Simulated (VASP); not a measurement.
# SrCuSi (P-6m2) in VASP: notebook

Runs on SrCuSi. Level: PBEsol. Tasks: relaxation of cell and atoms.

Everything below comes from runs of VASP 6.6.1. Logs are shortened: lines on timing, memory, paths and dates and some standing lists are left out, and cuts for length are marked.

### 1 The cell of the first run

It takes space group P-6m2 (No. 187, hexagonal). Conventional cell: a = 3.891 Å, b = 3.891 Å, c = 4.370 Å, α = 90.00°, β = 90.00°, γ = 120.00°. Within 4.1 Å of Sr (site symmetry -6m2) lie 6 Si at 3.13 Å and 6 Cu at 3.13 Å and 6 Sr at 3.89 Å. Within 3.0 Å of Si (site symmetry -6m2) lie 3 Cu at 2.25 Å. Within 3.0 Å of Cu (site symmetry -6m2) lie 3 Si at 2.25 Å.

### 2 Relaxation of cell and atoms, PBEsol, target pressure 12 GPa, at which the enthalpy is minimised

INCAR

```
ALGO     = Fast           # electronic algorithm
EDIFF    = 1E-6           # SCF threshold, eV
EDIFFG   = -0.008         # ionic threshold
ENCUT    = 600            # plane-wave cutoff, eV
GGA      = PS             # functional
IBRION   = 2              # ionic algorithm
ISIF     = 3              # what is computed and relaxed
ISMEAR   = 0              # smearing method
LASPH    = T              # aspherical terms in the spheres
LCHARG   = F              # write CHGCAR
LREAL    = F              # projectors in reciprocal space
LWAVE    = F              # write WAVECAR
NELM     = 80             # most SCF steps
NSW      = 70             # ionic steps
PREC     = Accurate       # precision mode
PSTRESS  = 120.0        
SIGMA    = 0.1            # smearing width, eV
```

KPOINTS

```
k-points
0
Gamma
  12 12 10
```

POSCAR

```
SrCuSi
1.0
    3.8912743467      0.0000000000      0.0000000000
   -1.9456371734      3.3699424374      0.0000000000
    0.0000000000      0.0000000000      4.3699063970
Sr Si Cu
1 1 1
Direct
    0.0000000000      0.0000000000      0.0000000000
    0.6666666667      0.3333333333      0.5000000000
    0.3333333333      0.6666666667      0.5000000000
```

Potentials or basis: VASP PAW PBE potentials, release 64 (Sr_sv, Si, Cu).

Launch:

```sh
cat potpaw_PBE.64/Sr_sv/POTCAR potpaw_PBE.64/Si/POTCAR potpaw_PBE.64/Cu/POTCAR > POTCAR
mpirun -np 1 vasp_std > vasp.out
```

OUTCAR:

```text
EDIFF = 1E-6
   EDIFFG = -0.008
   ENCUT = 600
   GGA = PS
   IBRION = 2
   ISIF = 3
   ISMEAR = 0
   LASPH = T
   LREAL = F
   NELM = 80
   NSW = 70
   PREC = Accurate
   PSTRESS = 120.0

 ion  position               nearest neighbor table
   1  0.000  0.000  0.000-   2 3.13   3 3.13   2 3.13   3 3.13   2 3.13   2 3.13   3 3.13   3 3.13
                             2 3.13   2 3.13   3 3.13   3 3.13
   2  0.667  0.333  0.500-   3 2.25   3 2.25   3 2.25   1 3.13   1 3.13   1 3.13   1 3.13   1 3.13
                             1 3.13
   3  0.333  0.667  0.500-   2 2.25   2 2.25   2 2.25   1 3.13   1 3.13   1 3.13   1 3.13   1 3.13
                             1 3.13

  LATTYP: Found a hexagonal cell.
 ALAT       =     3.8912743467
 C/A-ratio  =     1.1230013635

  Lattice vectors:

 A1 = (   3.8912743467,   0.0000000000,   0.0000000000)
 A2 = (  -1.9456371734,   3.3699424374,   0.0000000000)
 A3 = (   0.0000000000,   0.0000000000,   4.3699063970)

Analysis of symmetry for initial positions (statically):
=====================================================================
 Subroutine PRICEL returns:
 Original cell was already a primitive cell.

 Routine SETGRP: Setting up the symmetry group for a
 hexagonal supercell.

 Subroutine GETGRP returns: Found 12 space group operations
 (whereof 12 operations were pure point group operations)
 out of a pool of 24 trial point group operations.

The static configuration has the point symmetry D_3h.

Analysis of symmetry for dynamics (positions and initial velocities):
=====================================================================
 Subroutine PRICEL returns:
 Original cell was already a primitive cell.

 Routine SETGRP: Setting up the symmetry group for a
 hexagonal supercell.

 Subroutine GETGRP returns: Found 12 space group operations
 (whereof 12 operations were pure point group operations)
 out of a pool of 24 trial point group operations.

The dynamic configuration has the point symmetry D_3h.

 Subroutine INISYM returns: Found 12 space group operations
 (whereof 12 operations are pure point group operations),
 and found     1 'primitive' translations

----------------------------------------------------------------------------------------

                                     Primitive cell

  volume of cell :      57.3042

[... 93 lines left out ...]
   NSW    =     70    number of steps for IOM
   IBRION =      2    ionic relax: 0-MD 1-quasi-New 2-CG
   NFREE  =      1    steps in history (QN), initial steepest desc. (CG)
   ISIF   =      3    stress and relaxation
   ISYM   =      2    0-nonsym 1-usesym 2-fastsym
   POTIM  = 0.5000    time-step for ionic-motion
   TEBEG  =    0.0;   TEEND  =   0.0 temperature during run
   PSTRESS=  120.0 pullay stress
   NELECT =      25.0000    total number of electrons
   NUPDOWN=      -1.0000    fix difference up-down
   EMIN   =  10.00;   EMAX   =-10.00  energy-range for DOS
   EFERMI =   0.00;   METHOD = LEGACY
   ISMEAR =     0;   SIGMA  =   0.10  broadening in eV -4-tet -1-fermi 0-gaus
   EFERMI_NEDOS =   21; number of points for ismear=-14 and -15
   IALGO  =     68    algorithm
   IMIX   =      4    mixing-type and parameters
     AMIX     =   0.40;   BMIX     =  1.00
     AMIX_MAG =   1.60;   BMIX_MAG =  1.00
  volume/ion in A,a.u.               =      19.10       128.90
  Fermi-wavevector in a.u.,A,eV,Ry     =   1.241631  2.346343 20.975401  1.541648
  Thomas-Fermi vector in A             =   2.376021
   LORBIT       =      0    0 simple, 1 ext, 2 COOP (PROOUT), +10 PAW based schemes
   GGA     = PS    functional components
   LHFCALC =     F    Hartree Fock is set to
   AEXX    =    0.0000 exact exchange contribution
   IVDW    =     0    specifies the selected vdW correction
   LEPSILON=     F    determine dielectric tensor
   LRPA    =     F    only Hartree local field effects (RPA)
 conjugate gradient relaxation of ions
 non-spin polarized calculation
 RMM-DIIS sequential band-by-band and
 Gauss-broadening in eV      SIGMA  =   0.10
  energy-cutoff  :      600.00
  volume of cell :       57.30
 maximum number of plane-waves:      1932
 NGX is ok and might be reduce to    32
   NGX = 15   NGY = 15   NGZ = 17

--------------------------------------- Ionic step        1  -------------------------------------------

 number of electron      25.0000003 magnetization

 Free energy of the ion-electron system (eV)
  ---------------------------------------------------
  ext. energy  EPLUGINS =         0.00000000
  ---------------------------------------------------
  free energy    TOTEN  =       -12.64312167 eV

  energy without entropy =      -12.63502453  energy(sigma->0) =      -12.63907310

------------------------ aborting loop because EDIFF is reached ----------------------------------------

  FORCE on cell =-STRESS in cart. coord.  units (eV):
  Direction    XX          YY          ZZ          XY          YZ          ZX
  --------------------------------------------------------------------------------------
  -------------------------------------------------------------------------------------
  Total        4.5424417      4.5424417      3.8962686     -0.0000000     -0.0000000      0.0000000
  in kB      127.0028523    127.0028523    108.9363968     -0.0000000     -0.0000000      0.0000000
  external PRESSURE =       0.9807004 kB  Pullay stress =     120.0000000 kB
[... 260 lines left out ...]
--------------------------------------- Ionic step        8  -------------------------------------------

 number of electron      25.0000002 magnetization

 Free energy of the ion-electron system (eV)
  ---------------------------------------------------
  ext. energy  EPLUGINS =         0.00000000
  ---------------------------------------------------
  free energy    TOTEN  =       -12.63683544 eV

  energy without entropy =      -12.62731931  energy(sigma->0) =      -12.63207737

 E-fermi :   5.2263     XC(G=0): -10.5885

 val. band max:        5.1945778871   @ k =   0.0833   0.0833   0.1000
 cond. band min:       5.2272008734   @ k =   0.2500   0.0833   0.0000
 fundamental gap:      0.0326229863
 Fermi energy:         5.2263107786

 k-point     1 :       0.0000    0.0000    0.0000
  band No.  band energies     occupation
      1     -28.9558      2.00000
      2     -11.0943      2.00000
      3     -10.9646      2.00000
      4     -10.9646      2.00000
      5      -4.0224      2.00000
      6       1.0994      2.00000
[... 433 lines left out ...]
      3     -11.0526      2.00000
      4     -11.0403      2.00000
      5      -2.6501      2.00000
      6       0.7074      2.00000
[... 8 lines left out ...]
     15       9.4880      0.00000
     16       9.7355      0.00000

 [... further k-points ...]
[... 5 lines left out ...]
  --------------------------------------------------------------------------------------
  -------------------------------------------------------------------------------------
  Total        4.2562528      4.2562528      4.2573889     -0.0000000      0.0000000      0.0000000
  in kB      119.3316911    119.3316911    119.3635425     -0.0000000      0.0000000      0.0000000
  external PRESSURE =      -0.6576918 kB  Pullay stress =     120.0000000 kB
[... 22 lines left out ...]
  energy  without entropy=      -12.6273193060  energy(sigma->0) =      -12.63207737

  enthalpy is  TOTEN    =        -8.3567457584 eV   P V=        4.2800896853

 reached required accuracy - stopping structural energy minimisation
```

CONTCAR:

```text
SrCuSi
   1.00000000000000
     3.9258535770631608   -0.0000000000199129    0.0000000000000000
    -1.9629267885992701    3.3998889293918593   -0.0000000000000000
     0.0000000000000000   -0.0000000000000000    4.2813760835694969
  Sr              Si              Cu
     1     1     1
Direct
     1.0000000000000000    1.0000000000000000    0.0000000000000000
     0.6666666667000030    0.3333333332999970    0.5000000000000000
     0.3333333332999970    0.6666666667000030    0.5000000000000000

  0.00000000E+00  0.00000000E+00  0.00000000E+00
  0.00000000E+00  0.00000000E+00  0.00000000E+00
  0.00000000E+00  0.00000000E+00  0.00000000E+00
```

Run time: 4.9 min. Hardware: 1 thread of Intel Xeon 6975P-C (Granite Rapids), shared host; peak memory 0.32 GiB.

Results:

- Free energy: -12.6368 eV
- Relaxed volume: 19.05 Å³/atom
- Relaxed cell: a = 3.926 Å, b = 3.926 Å, c = 4.281 Å, α = 90.00°, β = 90.00°, γ = 120.00°
- Space group after relaxing (to 0.1 Å): P-6m2 (No. 187)
- Energy change on relaxing (the run minimises the enthalpy): +2.1 meV/atom
- Ionic steps: 8
- Pressure after relaxing: 11.9 GPa
- Band gap on the k mesh: zero (an odd number of electrons rules out a gap without spin polarisation)

The path:
```csv
step,energy change (eV),largest force (eV/Å),pressure (GPa),volume (Å³)
1,0.0000,0.0000,12.10,57.30
2,-0.0105,0.0000,11.73,57.40
3,-0.0217,0.0000,11.26,57.53
4,0.0270,0.0000,12.23,56.88
5,0.0052,0.0000,12.01,57.16
6,0.0032,0.0000,11.73,57.19
7,0.0047,0.0000,11.90,57.17
8,0.0063,0.0000,11.93,57.15
```

Final structure:
```
Sr Si Cu
1.0
     3.92585    0.00000    0.00000
    -1.96293    3.39989    0.00000
     0.00000    0.00000    4.28138
Sr Si Cu
1 1 1
Cartesian
  1.9629 3.3999 0.0000
  1.9629 1.1333 2.1407
  0.0000 2.2666 2.1407
```

Levels at points of the mesh, in eV from the Fermi level:
| k point | band 10 | band 11 | band 12 | band 13 | band 14 | band 15 | band 16 |
| --- | --- | --- | --- | --- | --- | --- | --- |
| (0.00, 0.00, 0.00) | -3.29 | -0.08 | 1.09 | 1.12 | 1.12 | 4.03 | 5.64 |
| (0.50, 0.00, 0.00) | -3.39 | -3.25 | -0.10 | 0.05 | 1.09 | 4.15 | 4.93 |
| (0.00, 0.00, 0.50) | -3.34 | -3.06 | 2.36 | 2.36 | 3.31 | 3.31 | 3.72 |
| (0.50, 0.00, 0.50) | -3.27 | -2.96 | -0.88 | -0.63 | 0.37 | 4.35 | 5.92 |

Caveat: the cell is relaxed towards a set pressure, so the run minimises the enthalpy, not the energy; the PAW data sets were made with another functional, which shifts forces and pressure a little.

### 3 Relaxation of cell and atoms, PBEsol, target pressure 1 GPa, at which the enthalpy is minimised

This run uses another cell than the first one, of 21.69 Å³/atom.

INCAR

```
SYSTEM = SrCuSi
PREC = Accurate
ENCUT = 600
EDIFF = 1E-7
ISMEAR = 0
SIGMA = 0.1
LREAL = .False.
LASPH = .True.
NELM = 60
ALGO = Fast
ISIF = 3
LWAVE = .False.
LCHARG = .False.
GGA = PS
IBRION = 2
NSW = 70
EDIFFG = -0.008
PSTRESS = 10.0
```

KPOINTS

```
regular mesh
0
Gamma
  12 12 10
  0 0 0
```

POSCAR

```
SrCuSi
1.0
    4.0403093113      0.0000000000      0.0000000000
   -2.0201546557      3.4990105027      0.0000000000
    0.0000000000      0.0000000000      4.6037089704
Sr Si Cu
1 1 1
Direct
    0.0000000000      0.0000000000      0.0000000000
    0.6666666667      0.3333333333      0.5000000000
    0.3333333333      0.6666666667      0.5000000000
```

Potentials or basis: VASP PAW PBE potentials, release 64 (Sr_sv, Si, Cu).

Launch:

```sh
cat potpaw_PBE.64/Sr_sv/POTCAR potpaw_PBE.64/Si/POTCAR potpaw_PBE.64/Cu/POTCAR > POTCAR
mpirun -np 1 vasp_std > vasp.out
```

It took 3.6 min on 1 thread of Intel Xeon 6975P-C (Granite Rapids), shared host; peak memory 0.35 GiB.

It converged, with:

- Free energy: -12.9284 eV
- Relaxed volume: 21.66 Å³/atom
- Relaxed cell: a = 4.044 Å, b = 4.044 Å, c = 4.587 Å, α = 90.00°, β = 90.00°, γ = 120.00°
- Space group after relaxing (to 0.1 Å): P-6m2 (No. 187)
- Energy change on relaxing (the run minimises the enthalpy): +0.2 meV/atom
- Ionic steps: 4
- Pressure after relaxing: 1.0 GPa
- Band gap on the k mesh: zero (an odd number of electrons rules out a gap without spin polarisation)

Step by step:
```
step  energy change (eV)  largest force (eV/Å)  pressure (GPa)  volume (Å³)
   1              0.0000                0.0000            1.01        65.08
   2             -0.0001                0.0000            0.93        65.09
   3             -0.0002                0.0000            0.90        65.10
   4              0.0006                0.0000            1.02        64.97
```

Final structure:
```
CELL_PARAMETERS angstrom
4.04420 0.00000 0.00000
-2.02210 3.50238 0.00000
0.00000 0.00000 4.58663
ATOMIC_POSITIONS crystal
Sr 0.00000 0.00000 0.00000
Si 0.66667 0.33333 0.50000
Cu 0.33333 0.66667 0.50000
```

Levels at points of the mesh, in eV from the Fermi level:
```
           k point  band 9  band 10  band 11  band 12  band 13  band 14  band 15  band 16
(0.00, 0.00, 0.00)   -2.97    -2.97    -0.45     0.97     1.26     1.26     3.54     5.31
(0.50, 0.00, 0.00)   -3.08    -3.05    -2.97    -0.15     0.03     1.21     3.66     4.52
(0.00, 0.00, 0.50)   -3.00    -3.00    -2.82     2.20     2.20     3.42     3.42     3.60
(0.50, 0.00, 0.50)   -3.00    -2.99    -2.76    -0.63    -0.56     0.28     3.95     5.10
```

Caveat: the cell is relaxed towards a set pressure, so the run minimises the enthalpy, not the energy; the PAW data sets were made with another functional, which shifts forces and pressure a little.

[end of part 1 of 2]

The gap in the log of VASP goes by the Fermi energy; the results here count the filled bands.